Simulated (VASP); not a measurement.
# ZrOs (Pmmm) in VASP: a series of runs

Runs on ZrOs. Level: PBEsol. Tasks: single point.

Everything below comes from runs of VASP 6.6.1. Logs are shortened: lines on timing, memory, paths and dates and some standing lists are left out, and cuts for length are marked.

## 1. The cell of the first run

Symmetry: Pmmm, No. 47, orthorhombic system. The conventional cell has a = 3.067 Å, b = 3.263 Å, c = 3.459 Å, α = 90.00°, β = 90.00°, γ = 90.00°. Zr (site symmetry mmm) has 8 Os at 2.83 Å and 2 Zr at 3.07 Å as nearest neighbours. Around Os (site symmetry mmm) lie 8 Zr at 2.83 Å and 2 Os at 3.07 Å.

## 2. Single point, PBEsol (strain -0.0600 x Voigt [1, -1, 0, 0, 0, 0], atoms carried along)

The input, INCAR:

```
SYSTEM = ZrOs
ALGO = Normal
EDIFF = 1E-6
ENCUT = 520
GGA = PS
ISIF = 2
ISMEAR = 0
LASPH = .True.
LCHARG = .False.
LREAL = .False.
LWAVE = .False.
NBANDS = 17
NELM = 100
PREC = Accurate
SIGMA = 0.15
```

The input, KPOINTS:

```
k-points
0
Gamma
  14 14 14
  0 0 0
```

The input, POSCAR:

```
ZrOs
1.0
    3.0672200000      0.0000000000      0.0000000000
    0.0000000000      3.4587800000      0.0000000000
    0.0000000000      0.0000000000      3.2630000000
Zr Os
1 1
Direct
    0.5000000000      0.5000000000      0.5000000000
    0.0000000000      0.0000000000      0.0000000000
```

Potentials or basis: VASP PAW PBE potentials, release 64 (Zr_sv, Os).

Command:

```sh
> cat potpaw_PBE.64/Zr_sv/POTCAR potpaw_PBE.64/Os/POTCAR > POTCAR
> mpirun -np 1 vasp_std > vasp.out
```

OUTCAR:

```text
SYSTEM = ZrOs
   EDIFF = 1E-6
   ENCUT = 520
   GGA = PS
   ISIF = 2
   ISMEAR = 0
   LASPH = .True.
   LREAL = .False.
   NELM = 100
   PREC = Accurate

 ion  position               nearest neighbor table
   1  0.500  0.500  0.500-   2 2.83   2 2.83   2 2.83   2 2.83   2 2.83   2 2.83   2 2.83   2 2.83

   2  0.000  0.000  0.000-   1 2.83   1 2.83   1 2.83   1 2.83   1 2.83   1 2.83   1 2.83   1 2.83

  LATTYP: Found a simple orthorhombic cell.
 ALAT       =     3.0672200000
 B/A-ratio  =     1.0638297872
 C/A-ratio  =     1.1276595745

  Lattice vectors:

 A1 = (  -3.0672200000,   0.0000000000,   0.0000000000)
 A2 = (   0.0000000000,   0.0000000000,   3.2630000000)
 A3 = (   0.0000000000,   3.4587800000,   0.0000000000)

Analysis of symmetry for initial positions (statically):
=====================================================================
 Subroutine PRICEL returns:
 Original cell was already a primitive cell.

 Routine SETGRP: Setting up the symmetry group for a
 simple orthorhombic supercell.

 Subroutine GETGRP returns: Found  8 space group operations
 (whereof  8 operations were pure point group operations)
 out of a pool of  8 trial point group operations.

The static configuration has the point symmetry D_2h.

Analysis of symmetry for dynamics (positions and initial velocities):
=====================================================================
 Subroutine PRICEL returns:
 Original cell was already a primitive cell.

 Routine SETGRP: Setting up the symmetry group for a
 simple orthorhombic supercell.

 Subroutine GETGRP returns: Found  8 space group operations
 (whereof  8 operations were pure point group operations)
 out of a pool of  8 trial point group operations.

The dynamic configuration has the point symmetry D_2h.

 Subroutine INISYM returns: Found  8 space group operations
 (whereof  8 operations are pure point group operations),
 and found     1 'primitive' translations

----------------------------------------------------------------------------------------

                                     Primitive cell

  volume of cell :      34.6166

  direct lattice vectors                    reciprocal lattice vectors
     3.067220000  0.000000000  0.000000000     0.326028130  0.000000000  0.000000000
     0.000000000  3.458780000  0.000000000     0.000000000  0.289119285  0.000000000
     0.000000000  0.000000000  3.263000000     0.000000000  0.000000000  0.306466442

  length of vectors
     3.067220000  3.458780000  3.263000000     0.326028130  0.289119285  0.306466442

  position of ions in fractional coordinates (direct lattice)
     0.500000000  0.500000000  0.500000000
     0.000000000  0.000000000  0.000000000

  ion indices of the primitive-cell ions
   primitive index   ion index
                 1           1
                 2           2

----------------------------------------------------------------------------------------

 KPOINTS: k-points

Automatic generation of k-mesh.
 Grid dimensions read from file:
 generate k-points for:   14   14   14

 Generating k-lattice:

  Cartesian coordinates                     Fractional coordinates (reciprocal lattice)
     0.023287724  0.000000000  0.000000000     0.071428571  0.000000000  0.000000000
     0.000000000  0.020651377  0.000000000     0.000000000  0.071428571  0.000000000
     0.000000000  0.000000000  0.021890460     0.000000000  0.000000000  0.071428571

  Length of vectors
     0.023287724  0.020651377  0.021890460

  Shift w.r.t. Gamma in fractional coordinates (k-lattice)
     0.000000000  0.000000000  0.000000000

 Subroutine IBZKPT returns following result:
 ===========================================

 Found    512 irreducible k-points:

 Following reciprocal coordinates:
            Coordinates               Weight
  0.000000  0.000000  0.000000      1.000000
  0.071429  0.000000  0.000000      2.000000
  0.142857  0.000000  0.000000      2.000000
  0.214286  0.000000  0.000000      2.000000
  0.285714  0.000000  0.000000      2.000000
  0.357143  0.000000  0.000000      2.000000
[... 16 lines left out ...]
  0.428571  0.142857  0.000000      4.000000
  0.500000  0.142857  0.000000      2.000000
 [... further k-points ...]
   k-points           NKPTS =    512   k-points in BZ     NKDIM =    512   number of bands    NBANDS=     17
   number of dos      NEDOS =    301   number of ions     NIONS =      2
   total plane-waves  NPLWV =  16128
   dimension x,y,z NGX =    24 NGY =   28 NGZ =   24
   dimension x,y,z NGXF=    48 NGYF=   56 NGZF=   48
   ions per type =               1   1
   NGX,Y,Z   is equivalent  to a cutoff of  13.01, 13.46, 12.23 a.u.
   NGXF,Y,Z  is equivalent  to a cutoff of  26.02, 26.92, 24.46 a.u.
 SYSTEM =  ZrOs
   PREC   = accura    normal or accurate (medium, high low for compatibility)
   ISTART =      0    job   : 0-new  1-cont  2-samecut
   ICHARG =      2    charge: 1-file 2-atom 10-const
   ISPIN  =      1    spin polarized calculation?
   LNONCOLLINEAR =      F non collinear calculations
   LSORBIT =      F    spin-orbit coupling
   LASPH  =      T    aspherical Exc in radial PAW
   ENCUT  =  520.0 eV  38.22 Ry    6.18 a.u.   5.70  6.43  6.07*2*pi/ulx,y,z
   NELM   =    100;   NELMIN=  2; NELMDL= -5     # of ELM steps
   EDIFF  = 0.1E-05   stopping-criterion for ELM
   LREAL  =      F    real-space projection
   EDIFFG = 0.1E-04   stopping-criterion for IOM
   NSW    =      0    number of steps for IOM
   IBRION =     -1    ionic relax: 0-MD 1-quasi-New 2-CG
   NFREE  =      0    steps in history (QN), initial steepest desc. (CG)
   ISIF   =      2    stress and relaxation
   ISYM   =      2    0-nonsym 1-usesym 2-fastsym
   POTIM  = 0.5000    time-step for ionic-motion
   TEBEG  =    0.0;   TEEND  =   0.0 temperature during run
   PSTRESS=    0.0 pullay stress
   NELECT =      20.0000    total number of electrons
   NUPDOWN=      -1.0000    fix difference up-down
   EMIN   =  10.00;   EMAX   =-10.00  energy-range for DOS
   EFERMI =   0.00;   METHOD = LEGACY
   ISMEAR =     0;   SIGMA  =   0.15  broadening in eV -4-tet -1-fermi 0-gaus
   EFERMI_NEDOS =   21; number of points for ismear=-14 and -15
   IALGO  =     38    algorithm
   IMIX   =      4    mixing-type and parameters
     AMIX     =   0.40;   BMIX     =  1.00
     AMIX_MAG =   1.60;   BMIX_MAG =  1.00
  volume/ion in A,a.u.               =      17.31       116.80
  Fermi-wavevector in a.u.,A,eV,Ry     =   1.363504  2.576650 25.295190  1.859144
  Thomas-Fermi vector in A             =   2.489901
   LORBIT       =      0    0 simple, 1 ext, 2 COOP (PROOUT), +10 PAW based schemes
   GGA     = PS    functional components
   LHFCALC =     F    Hartree Fock is set to
   AEXX    =    0.0000 exact exchange contribution
   IVDW    =     0    specifies the selected vdW correction
   LEPSILON=     F    determine dielectric tensor
   LRPA    =     F    only Hartree local field effects (RPA)
 non-spin polarized calculation
 Gauss-broadening in eV      SIGMA  =   0.15
  energy-cutoff  :      520.00
  volume of cell :       34.62
 maximum number of plane-waves:       948
 NGX is ok and might be reduce to    24
   NGX = 11   NGY = 13   NGZ = 13

 number of electron      20.0000000 magnetization

 Free energy of the ion-electron system (eV)
  ---------------------------------------------------
  ext. energy  EPLUGINS =         0.00000000
  ---------------------------------------------------
  free energy    TOTEN  =       -22.23763818 eV

  energy without entropy =      -22.22883480  energy(sigma->0) =      -22.23323649

 E-fermi :   9.5655     XC(G=0): -12.7782

 val. band max:        9.5644505839   @ k =   0.1429   0.5000   0.0000
 cond. band min:       9.5685659990   @ k =   0.0714   0.1429   0.5000
 fundamental gap:      0.0041154151
 Fermi energy:         9.5654703097

 k-point     1 :       0.0000    0.0000    0.0000
  band No.  band energies     occupation
      1     -38.9385      2.00000
      2     -16.8926      2.00000
      3     -16.8221      2.00000
      4     -16.6954      2.00000
      5       1.7214      2.00000
      6       4.4164      2.00000
[... 9 lines left out ...]
     16      16.3824      0.00000
     17      17.7976      0.00000

 k-point     2 :       0.0714    0.0000    0.0000
  band No.  band energies     occupation
      1     -38.9341      2.00000
      2     -16.8898      2.00000
      3     -16.8191      2.00000
      4     -16.7402      2.00000
      5       1.8493      2.00000
      6       4.4813      2.00000
[... 9 lines left out ...]
     16      17.3379      0.00000
     17      18.4566      0.00000

 k-point     3 :       0.1429    0.0000    0.0000
  band No.  band energies     occupation
      1     -38.9219      2.00000
      2     -16.8818      2.00000
      3     -16.8643      2.00000
      4     -16.8107      2.00000
      5       2.2212      2.00000
      6       4.6666      2.00000
[... 9 lines left out ...]
     16      17.9423      0.00000
     17      18.8404      0.00000

 k-point     4 :       0.2143    0.0000    0.0000
  band No.  band energies     occupation
      1     -38.9042      2.00000
      2     -17.0391      2.00000
      3     -16.8704      2.00000
      4     -16.7985      2.00000
      5       2.8023      2.00000
      6       4.9596      2.00000
[... 9 lines left out ...]
     16      16.8099      0.00000
     17      20.4640      0.00000
[... 343 lines left out ...]
      1     -38.8635      2.00000
      2     -17.3796      2.00000
      3     -16.8941      2.00000
      4     -16.7676      2.00000
      5       4.3630      2.00000
      6       5.7880      2.00000
[... 9 lines left out ...]
     16      16.1873      0.00000
     17      21.4732      0.00000

 k-point    23 :       0.4286    0.1429    0.0000
  band No.  band energies     occupation
      1     -38.8514      2.00000
      2     -17.4894      2.00000
      3     -16.8835      2.00000
      4     -16.7581      2.00000
      5       4.8964      2.00000
      6       5.9838      2.00000
[... 9 lines left out ...]
     16      16.4201      0.00000
     17      22.0708      0.00000

 k-point    24 :       0.5000    0.1429    0.0000
  band No.  band energies     occupation
      1     -38.8470      2.00000
      2     -17.5282      2.00000
      3     -16.8797      2.00000
      4     -16.7547      2.00000
      5       5.1345      2.00000
      6       5.9949      2.00000
[... 9 lines left out ...]
     16      16.6653      0.00000
     17      22.2396      0.00000

 [... further k-points ...]
[... 5 lines left out ...]
  --------------------------------------------------------------------------------------
  -------------------------------------------------------------------------------------
  Total        2.7531062     -2.8008926     -1.1037777      0.0000000      0.0000000      0.0000000
  in kB      127.4232309   -129.6349463    -51.0866313      0.0000000      0.0000000      0.0000000
  external PRESSURE =     -17.7661156 kB  Pullay stress =       0.0000000 kB

 VOLUME and BASIS-vectors are now :
 -----------------------------------------------------------------------------
  energy-cutoff  :      520.00
  volume of cell :       34.62
      direct lattice vectors                 reciprocal lattice vectors
     3.067220000  0.000000000  0.000000000     0.326028130  0.000000000  0.000000000
     0.000000000  3.458780000  0.000000000     0.000000000  0.289119285  0.000000000
     0.000000000  0.000000000  3.263000000     0.000000000  0.000000000  0.306466442

 POSITION                                       TOTAL-FORCE (eV/Angst)
 -----------------------------------------------------------------------------------
      1.53361      1.72939      1.63150         0.000000      0.000000      0.000000
      0.00000      0.00000      0.00000         0.000000      0.000000      0.000000
 -----------------------------------------------------------------------------------
    total drift:                                0.000000      0.000000     -0.000000

  FREE ENERGIE OF THE ION-ELECTRON SYSTEM (eV)
  ---------------------------------------------------
  free  energy   TOTEN  =       -22.2376381803 eV

  energy  without entropy=      -22.2288347978  energy(sigma->0) =      -22.23323649
```

Wall time 71 s (1 thread of Intel Xeon 6975P-C (Granite Rapids), shared host); peak memory 0.41 GiB.

Results:

| Item | Value |
| --- | --- |
| Free energy | -22.2376 eV |
| Pressure | -1.8 GPa |
| Band gap on the k mesh | none (metal or under the smearing width) |

Levels at points of the mesh, in eV from the Fermi level:
| k point | band 7 | band 8 | band 9 | band 10 | band 11 | band 12 | band 13 | band 14 |
| --- | --- | --- | --- | --- | --- | --- | --- | --- |
| (0.00, 0.00, 0.00) | -4.91 | -1.94 | -1.23 | -0.76 | 1.44 | 2.94 | 5.33 | 5.45 |
| (0.50, 0.00, 0.00) | -3.01 | -1.94 | -1.60 | -0.75 | -0.67 | 0.26 | 0.87 | 2.45 |
| (0.00, 0.50, 0.00) | -3.47 | -1.41 | -1.28 | -0.95 | -0.10 | 0.24 | 1.29 | 2.05 |
| (0.50, 0.50, 0.00) | -3.13 | -3.11 | -0.10 | 1.36 | 1.56 | 1.79 | 2.73 | 5.36 |
| (0.00, 0.00, 0.50) | -3.31 | -1.81 | -1.05 | -1.02 | -0.35 | 0.49 | 1.20 | 1.87 |
| (0.50, 0.00, 0.50) | -3.72 | -3.70 | 0.81 | 1.78 | 1.88 | 1.91 | 3.86 | 5.64 |
| (0.00, 0.50, 0.50) | -2.38 | -2.38 | -0.31 | 0.64 | 0.94 | 1.04 | 1.85 | 4.84 |
| (0.50, 0.50, 0.50) | -2.46 | -2.39 | -2.04 | -1.59 | 0.34 | 1.11 | 4.54 | 4.94 |

Caveat: the PAW data sets were made with another functional, which shifts forces and pressure a little. The run has no spin-orbit coupling, so splittings on Os are missing.

[end of part 1 of 2]
